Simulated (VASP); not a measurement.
## CeNiC2: pressure against volume scale, fitted and tested on a withheld row

System: CeNiC2, 1 Ce, 1 Ni and 2 C in the cell, space group Amm2. From the study “A VASP study of CeNiC2 (rev-vdW-DF2 + U): structure first, properties next”.

Method: rev-vdW-DF2, DFT+U (Ce f 7 eV, Ni d 3 eV), spin-polarised from a ferromagnetic start; plane waves and PAW (Ce, Ni, C) (VASP 6.6.1). Settings shared by all rows: PAW datasets (Ce, Ni, C), PAW release PBE 64, 7×7×7 k-mesh, ENCUT 520 eV, ISMEAR 0, SIGMA 0.05 eV, starting moments 1 1 0 0 μB. Spin-orbit coupling is left out, and with elements this heavy it would split and shift bands near the Fermi level. The k-sampling is coarse for a metal, so the Fermi level, moments, pressures and the shape of the cell carry errors. Only the typed magnetic starts were tried, so the magnetic ground state may differ and with it the other results. No search among competing phases was made, and a listed structure need not be the one stable at ambient conditions. All values are for a static lattice at zero temperature.

The table, with one value held back:

```tsv
volume scale	pressure (GPa)
0.94	12.05
0.96	7.60
0.98	3.60
1	-0.03
1.02	-3.21
1.04	-6.20
1.06	?
```

Choose a law, fit it, and give the withheld pressure (volume scale = 1.06).

**Law.** The bulk modulus is B = −dP/d ln V, and it changes with volume, so the pressure is fitted as a parabola in u = ln(V/1). In symbols, P = c0 + c1 u + c2 u², with pressure in GPa.

**Fit.** Least squares on 6 rows gives c0 = -0.012635, c1 = -171.666 and c2 = 372.799.

```tsv
volume scale	u	computed	fit	computed − fit
0.94	-0.061875	12.05	12.037	0.013
0.96	-0.040822	7.60	7.616	-0.016
0.98	-0.020203	3.60	3.608	-0.008
1	0	-0.03	-0.013	-0.017
1.02	0.019803	-3.21	-3.266	0.056
1.04	0.039221	-6.20	-6.172	-0.028
```

At V = 1, where u = 0, the slope gives B = −dP/d ln V = 172 GPa. The fit crosses zero pressure at u = -7.4e-5, V = 0.9999.

Shape and fractional positions are held, so this modulus can lie above that of a cell free to relax.

**Prediction.** At volume scale = 1.06, u = 0.058269, so the law predicts -8.750 GPa. The computed value is -8.89 GPa, 0.140 below the prediction (1.6 % of it). The row lies beyond the fitted rows, so this is an extrapolation. The miss is 5 times the rms residual of the fit, 0.028.

Wall times in the study that this comes from, which may hold more runs than are used here (VASP, SCF, rev-vdW-DF2+U, spin-polarised, CeNiC2, 4 atoms, k-mesh 7×7×7, cutoff 520 eV): 7 runs, 82 s to 2.4 min each, on 4 MPI ranks of Intel Xeon Platinum 8488C (Sapphire Rapids), shared host.

[Lines on the potential files, build, host, timing and source positions are cut from VASP's logs without a mark.]

[Logs are printed without paths, hosts, clocks, repeated set-up lines and the standing remarks that a program may print on its own settings, such as how far it seeks lower states.]

[Hosts, paths, dates, database ids (printed as entryN), source tags and the programs' standing remarks are cut or masked in the printed files.]

[A measured line is paired with the nearest computed mode of its activity, which favours agreement.]

[In band tables of VASP the shares of atoms and orbitals are scaled to a sum of 1 inside the atoms' spheres.]
